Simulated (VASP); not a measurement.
# RbMoO3 (Pm-3m) in VASP: notebook

The runs below take RbMoO3 through single point, with LDA, BLYP, PBEsol.

All numbers are computed with VASP 6.6.1; they aren't measurements. Logs are shortened: lines on timing, memory, paths and dates and some standing lists are left out, and cuts for length are marked.

**1. The cell of the first run**

Symmetry: Pm-3m, No. 221, cubic system. Conventional cell: a = 4.053 Å, b = 4.053 Å, c = 4.053 Å, α = 90.00°, β = 90.00°, γ = 90.00°. Rb (site symmetry m-3m) has 12 O at 2.87 Å and 8 Mo at 3.51 Å within 3.8 Å. Within 2.7 Å of Mo (site symmetry m-3m) lie 6 O at 2.03 Å. O (site symmetry 4/mmm) has 2 Mo at 2.03 Å within 2.7 Å.

**2. Single point, LDA**

File INCAR:

```
SYSTEM = RbMoO3
PREC = Accurate
ENCUT = 600
EDIFF = 1E-6
ISMEAR = 1
SIGMA = 0.15
LREAL = .False.
LASPH = .True.
NELM = 120
ALGO = Normal
ISIF = 2
LWAVE = .False.
LCHARG = .False.
GGA = CA
NBANDS = 28
GGA_COMPAT = .False.
```

File KPOINTS:

```
Automatic mesh
0
Gamma
  5 5 5
  0 0 0
```

File POSCAR:

```
RbMoO3
1.0
    4.0529190000      0.0000000000      0.0000000000
    0.0000000000      4.0529190000      0.0000000000
    0.0000000000      0.0000000000      4.0529190000
Rb Mo O
1 1 3
Direct
    0.5000000000      0.5000000000      0.5000000000
    0.0000000000      0.0000000000      0.0000000000
    0.5000000000      0.0000000000      0.0000000000
    0.0000000000      0.5000000000      0.0000000000
    0.0000000000      0.0000000000      0.5000000000
```

Potentials or basis: VASP PAW LDA potentials, release 64 (Rb_sv, Mo_sv, O).

Started as:

```bash
$ cat potpaw_LDA.64/Rb_sv/POTCAR potpaw_LDA.64/Mo_sv/POTCAR potpaw_LDA.64/O/POTCAR > POTCAR
$ mpirun -np 1 vasp_std > vasp.out
```

OUTCAR:

```text
SYSTEM = RbMoO3
   PREC = Accurate
   ENCUT = 600
   EDIFF = 1E-6
   ISMEAR = 1
   LREAL = .False.
   LASPH = .True.
   NELM = 120
   ISIF = 2
   GGA = CA

 ion  position               nearest neighbor table
   1  0.500  0.500  0.500-   3 2.87   4 2.87   5 2.87   3 2.87   4 2.87   3 2.87   5 2.87   3 2.87
                             4 2.87   5 2.87   4 2.87   5 2.87   2 3.51   2 3.51   2 3.51   2 3.51
   2  0.000  0.000  0.000-   3 2.03   4 2.03   5 2.03   5 2.03   4 2.03   3 2.03   1 3.51   1 3.51
                             1 3.51   1 3.51   1 3.51   1 3.51   1 3.51   1 3.51
   3  0.500  0.000  0.000-   2 2.03   2 2.03   1 2.87   1 2.87   1 2.87   1 2.87
   4  0.000  0.500  0.000-   2 2.03   2 2.03   1 2.87   1 2.87   1 2.87   1 2.87
   5  0.000  0.000  0.500-   2 2.03   2 2.03   1 2.87   1 2.87   1 2.87   1 2.87

  LATTYP: Found a simple cubic cell.
 ALAT       =     4.0529190000

  Lattice vectors:

 A1 = (   4.0529190000,   0.0000000000,   0.0000000000)
 A2 = (   0.0000000000,   4.0529190000,   0.0000000000)
 A3 = (   0.0000000000,   0.0000000000,   4.0529190000)

Analysis of symmetry for initial positions (statically):
=====================================================================
 Subroutine PRICEL returns:
 Original cell was already a primitive cell.

 Routine SETGRP: Setting up the symmetry group for a
 simple cubic supercell.

 Subroutine GETGRP returns: Found 48 space group operations
 (whereof 48 operations were pure point group operations)
 out of a pool of 48 trial point group operations.

The static configuration has the point symmetry O_h .

Analysis of symmetry for dynamics (positions and initial velocities):
=====================================================================
 Subroutine PRICEL returns:
 Original cell was already a primitive cell.

 Routine SETGRP: Setting up the symmetry group for a
 simple cubic supercell.

 Subroutine GETGRP returns: Found 48 space group operations
 (whereof 48 operations were pure point group operations)
 out of a pool of 48 trial point group operations.

The dynamic configuration has the point symmetry O_h .

 Subroutine INISYM returns: Found 48 space group operations
 (whereof 48 operations are pure point group operations),
 and found     1 'primitive' translations
[... 81 lines left out ...]
   LNONCOLLINEAR =      F non collinear calculations
   LSORBIT =      F    spin-orbit coupling
   LASPH  =      T    aspherical Exc in radial PAW
   ENCUT  =  600.0 eV  44.10 Ry    6.64 a.u.   8.09  8.09  8.09*2*pi/ulx,y,z
   NELM   =    120;   NELMIN=  2; NELMDL= -5     # of ELM steps
   EDIFF  = 0.1E-05   stopping-criterion for ELM
   LREAL  =      F    real-space projection
   EDIFFG = 0.1E-04   stopping-criterion for IOM
   NSW    =      0    number of steps for IOM
   IBRION =     -1    ionic relax: 0-MD 1-quasi-New 2-CG
   NFREE  =      0    steps in history (QN), initial steepest desc. (CG)
   ISIF   =      2    stress and relaxation
   ISYM   =      2    0-nonsym 1-usesym 2-fastsym
   POTIM  = 0.5000    time-step for ionic-motion
   TEBEG  =    0.0;   TEEND  =   0.0 temperature during run
   PSTRESS=    0.0 pullay stress
   NELECT =      41.0000    total number of electrons
   NUPDOWN=      -1.0000    fix difference up-down
   EMIN   =  10.00;   EMAX   =-10.00  energy-range for DOS
   EFERMI =   0.00;   METHOD = LEGACY
   ISMEAR =     1;   SIGMA  =   0.15  broadening in eV -4-tet -1-fermi 0-gaus
   EFERMI_NEDOS =   21; number of points for ismear=-14 and -15
   IALGO  =     38    algorithm
   IMIX   =      4    mixing-type and parameters
     AMIX     =   0.40;   BMIX     =  1.00
     AMIX_MAG =   1.60;   BMIX_MAG =  1.00
  volume/ion in A,a.u.               =      13.31        89.85
  Fermi-wavevector in a.u.,A,eV,Ry     =   1.392841  2.632088 26.395383  1.940006
  Thomas-Fermi vector in A             =   2.516545
   LORBIT       =      0    0 simple, 1 ext, 2 COOP (PROOUT), +10 PAW based schemes
   GGA     = CA    functional components
   LHFCALC =     F    Hartree Fock is set to
   AEXX    =    0.0000 exact exchange contribution
   IVDW    =     0    specifies the selected vdW correction
   LEPSILON=     F    determine dielectric tensor
   LRPA    =     F    only Hartree local field effects (RPA)
 non-spin polarized calculation
 Methfessel and Paxton  Order N= 1 SIGMA  =   0.15
  energy-cutoff  :      600.00
  volume of cell :       66.57
 maximum number of plane-waves:      2257
   NGX = 17   NGY = 17   NGZ = 17

 number of electron      41.0000021 magnetization

 Free energy of the ion-electron system (eV)
  ---------------------------------------------------
  ext. energy  EPLUGINS =         0.00000000
  ---------------------------------------------------
  free energy    TOTEN  =       -40.54786777 eV

  energy without entropy =      -40.53895402  energy(sigma->0) =      -40.54489652

 E-fermi :   4.2340     XC(G=0): -11.4559

 val. band max:        4.1761107770   @ k =   0.4000   0.2000   0.0000
 cond. band min:       4.2397763378   @ k =   0.2000   0.2000   0.0000
 fundamental gap:      0.0636655608
 Fermi energy:         4.2340414508

 k-point     1 :       0.0000    0.0000    0.0000
  band No.  band energies     occupation
      1     -58.1538      2.00000
      2     -32.3693      2.00000
      3     -32.3693      2.00000
      4     -32.3693      2.00000
      5     -20.7378      2.00000
      6     -14.1586      2.00000
[... 299 lines left out ...]
     27      11.9003      0.00000
     28      11.9003      0.00000

------------------------ aborting loop because EDIFF is reached ----------------------------------------

  FORCE on cell =-STRESS in cart. coord.  units (eV):
  Direction    XX          YY          ZZ          XY          YZ          ZX
  --------------------------------------------------------------------------------------
  -------------------------------------------------------------------------------------
  Total       -7.0791726     -7.0791726     -7.0791726     -0.0000000     -0.0000000     -0.0000000
  in kB     -170.3685042   -170.3685042   -170.3685042     -0.0000000     -0.0000000     -0.0000000
  external PRESSURE =    -170.3685042 kB  Pullay stress =       0.0000000 kB

 VOLUME and BASIS-vectors are now :
 -----------------------------------------------------------------------------
  energy-cutoff  :      600.00
  volume of cell :       66.57
      direct lattice vectors                 reciprocal lattice vectors
     4.052919000  0.000000000  0.000000000     0.246735748  0.000000000  0.000000000
     0.000000000  4.052919000  0.000000000     0.000000000  0.246735748  0.000000000
     0.000000000  0.000000000  4.052919000     0.000000000  0.000000000  0.246735748

 POSITION                                       TOTAL-FORCE (eV/Angst)
 -----------------------------------------------------------------------------------
      2.02646      2.02646      2.02646         0.000000      0.000000      0.000000
      0.00000      0.00000      0.00000         0.000000      0.000000      0.000000
      2.02646      0.00000      0.00000         0.000000      0.000000      0.000000
      0.00000      2.02646      0.00000         0.000000      0.000000      0.000000
      0.00000      0.00000      2.02646         0.000000      0.000000      0.000000
 -----------------------------------------------------------------------------------
    total drift:                                0.000000      0.000000     -0.000000

  FREE ENERGIE OF THE ION-ELECTRON SYSTEM (eV)
  ---------------------------------------------------
  free  energy   TOTEN  =       -40.5478677725 eV

  energy  without entropy=      -40.5389540182  energy(sigma->0) =      -40.54489652
```

OSZICAR:

```text
N       E                     dE             d eps       ncg     rms          rms(c)
DAV:   1     0.346689027495E+03    0.34669E+03   -0.24210E+04   560   0.160E+03
DAV:   2    -0.311247682717E+02   -0.37781E+03   -0.37023E+03   668   0.397E+02
DAV:   3    -0.491205188747E+02   -0.17996E+02   -0.17899E+02   660   0.882E+01
DAV:   4    -0.498121786639E+02   -0.69166E+00   -0.69067E+00   844   0.111E+01
DAV:   5    -0.498221441502E+02   -0.99655E-02   -0.99652E-02   660   0.109E+00    0.370E+01
DAV:   6    -0.418695390752E+02    0.79526E+01   -0.49314E+01   560   0.458E+01    0.115E+01
DAV:   7    -0.408111219475E+02    0.10584E+01   -0.85968E+00   576   0.210E+01    0.102E+01
DAV:   8    -0.405811577496E+02    0.22996E+00   -0.12411E+00   592   0.805E+00    0.174E+00
DAV:   9    -0.405561433035E+02    0.25014E-01   -0.46891E-02   640   0.171E+00    0.920E-01
DAV:  10    -0.405480222467E+02    0.81211E-02   -0.19736E-02   624   0.106E+00    0.315E-01
DAV:  11    -0.405478721046E+02    0.15014E-03   -0.14836E-03   688   0.238E-01    0.986E-02
DAV:  12    -0.405478721514E+02   -0.46772E-07   -0.91990E-05   660   0.695E-02    0.349E-02
DAV:  13    -0.405478691836E+02    0.29678E-05   -0.18526E-05   632   0.299E-02    0.196E-02
DAV:  14    -0.405478678010E+02    0.13825E-05   -0.42259E-06   584   0.163E-02    0.146E-03
DAV:  15    -0.405478677725E+02    0.28502E-07   -0.38764E-07   340   0.358E-03
   1 F= -.40547868E+02 E0= -.40544897E+02  d E =-.891375E-02
```

It took 16 s on 1 thread of Intel Xeon 8481C, shared host; peak memory 0.17 GiB.

What came out:

```yaml
Free_energy: -40.5479 eV
Pressure: -17.0 GPa
Band_gap_on_the_k_mesh: zero (an odd number of electrons rules out a gap without spin polarisation)
```

Caveat: the cell stands under tension; an odd number of electrons without spin polarisation forces a metal; a magnetic or distorted state may lie lower.

**3. Single point, BLYP**

File INCAR:

```
AGGAC = 1.0
AGGAX = 1.0
ALDAC = 0.0
ALDAX = 1.0
ALGO = Normal
EDIFF = 1E-6
ENCUT = 600
GGA = B5
GGA_COMPAT = False
ISIF = 2
ISMEAR = 1
LASPH = True
LCHARG = False
LREAL = False
LWAVE = False
NBANDS = 28
NELM = 120
PREC = Accurate
SIGMA = 0.15
```

File KPOINTS:

```
k-points
0
Gamma
  5 5 5
```

POSCAR is that of step 2.

Potentials or basis: VASP PAW PBE potentials, release 64 (Rb_sv, Mo_sv, O).

Started as:

```bash
$ cat potpaw_PBE.64/Rb_sv/POTCAR potpaw_PBE.64/Mo_sv/POTCAR potpaw_PBE.64/O/POTCAR > POTCAR
$ mpirun -np 1 vasp_std > vasp.out
```

It took 66 s on 1 thread of Intel Xeon 8481C, shared host; peak memory 0.19 GiB.

It converged, with:

```
Free energy            : -34.4995 eV
Pressure               : -0.8 GPa
Band gap on the k mesh : zero (an odd number of electrons rules out a gap without spin polarisation)
```

Levels at points of the mesh, in eV from the Fermi level:
```
           k point  band 17  band 18  band 19  band 20  band 21  band 22  band 23  band 24
(0.00, 0.00, 0.00)    -2.66    -2.18    -2.18    -2.18    -1.12    -1.12    -1.12     1.88
```

Caveat: the PAW data sets were made with another functional, which shifts forces and pressure a little; an odd number of electrons without spin polarisation forces a metal; a magnetic or distorted state may lie lower.

**4. Single point, PBEsol**

File INCAR:

```
SYSTEM = RbMoO3
  PREC = Accurate
  ENCUT = 600
  EDIFF = 1E-6
  ISMEAR = 1
  SIGMA = 0.15
  LREAL = .FALSE.
  LASPH = .TRUE.
  NELM = 120
  ALGO = Normal
  ISIF = 2
  LWAVE = .FALSE.
  LCHARG = .FALSE.
  GGA = PS
  NBANDS = 28
  GGA_COMPAT = .FALSE.
```

File KPOINTS:

```
regular mesh
0
G
  5 5 5
  0 0 0
```

POSCAR is that of step 3.

Started as:

```bash
$ cat potpaw_PBE.64/Rb_sv/POTCAR potpaw_PBE.64/Mo_sv/POTCAR potpaw_PBE.64/O/POTCAR > POTCAR
$ mpirun -np 1 vasp_std > vasp.out
```

Run time: 14 s. Hardware: 1 thread of Intel Xeon 8481C, shared host; peak memory 0.19 GiB.

Results (log left out):

* Free energy: -38.3612 eV
* Pressure: -12.7 GPa
* Band gap on the k mesh: zero (an odd number of electrons rules out a gap without spin polarisation)

Levels at points of the mesh, in eV from the Fermi level:
| k point | band 16 | band 17 | band 18 | band 19 | band 20 | band 21 | band 22 | band 23 | band 24 | band 25 |
| --- | --- | --- | --- | --- | --- | --- | --- | --- | --- | --- |
| (0.00, 0.00, 0.00) | -2.65 | -2.65 | -2.16 | -2.16 | -2.16 | -1.17 | -1.17 | -1.17 | 1.87 | 1.87 |

Caveat: the cell stands under tension; the PAW data sets were made with another functional, which shifts forces and pressure a little; an odd number of electrons without spin polarisation forces a metal; a magnetic or distorted state may lie lower.

**5. The runs side by side**

```csv
level,potentials or basis,gap on the mesh (eV),pressure (GPa)
LDA,"VASP PAW LDA potentials, release 64 (Rb_sv, Mo_sv, O)",none,-17.0
BLYP,"VASP PAW PBE potentials, release 64 (Rb_sv, Mo_sv, O)",none,-0.8
PBEsol,"VASP PAW PBE potentials, release 64 (Rb_sv, Mo_sv, O)",none,-12.7
```

Alike in all rows: task single point; no spin polarisation; cell as given; k mesh 5 × 5 × 5; cutoff (eV) 600; smearing methfessel-paxton 0.15 eV.

Caveats: an odd number of electrons without spin polarisation forces a metal; a magnetic or distorted state may lie lower; the cell stands under tension (at least some runs); the PAW data sets were made with another functional, which shifts forces and pressure a little (at least some runs).

Absolute energies hang on the potentials; compare differences alone.

The gap in the log of VASP goes by the Fermi energy; the results here count the filled bands.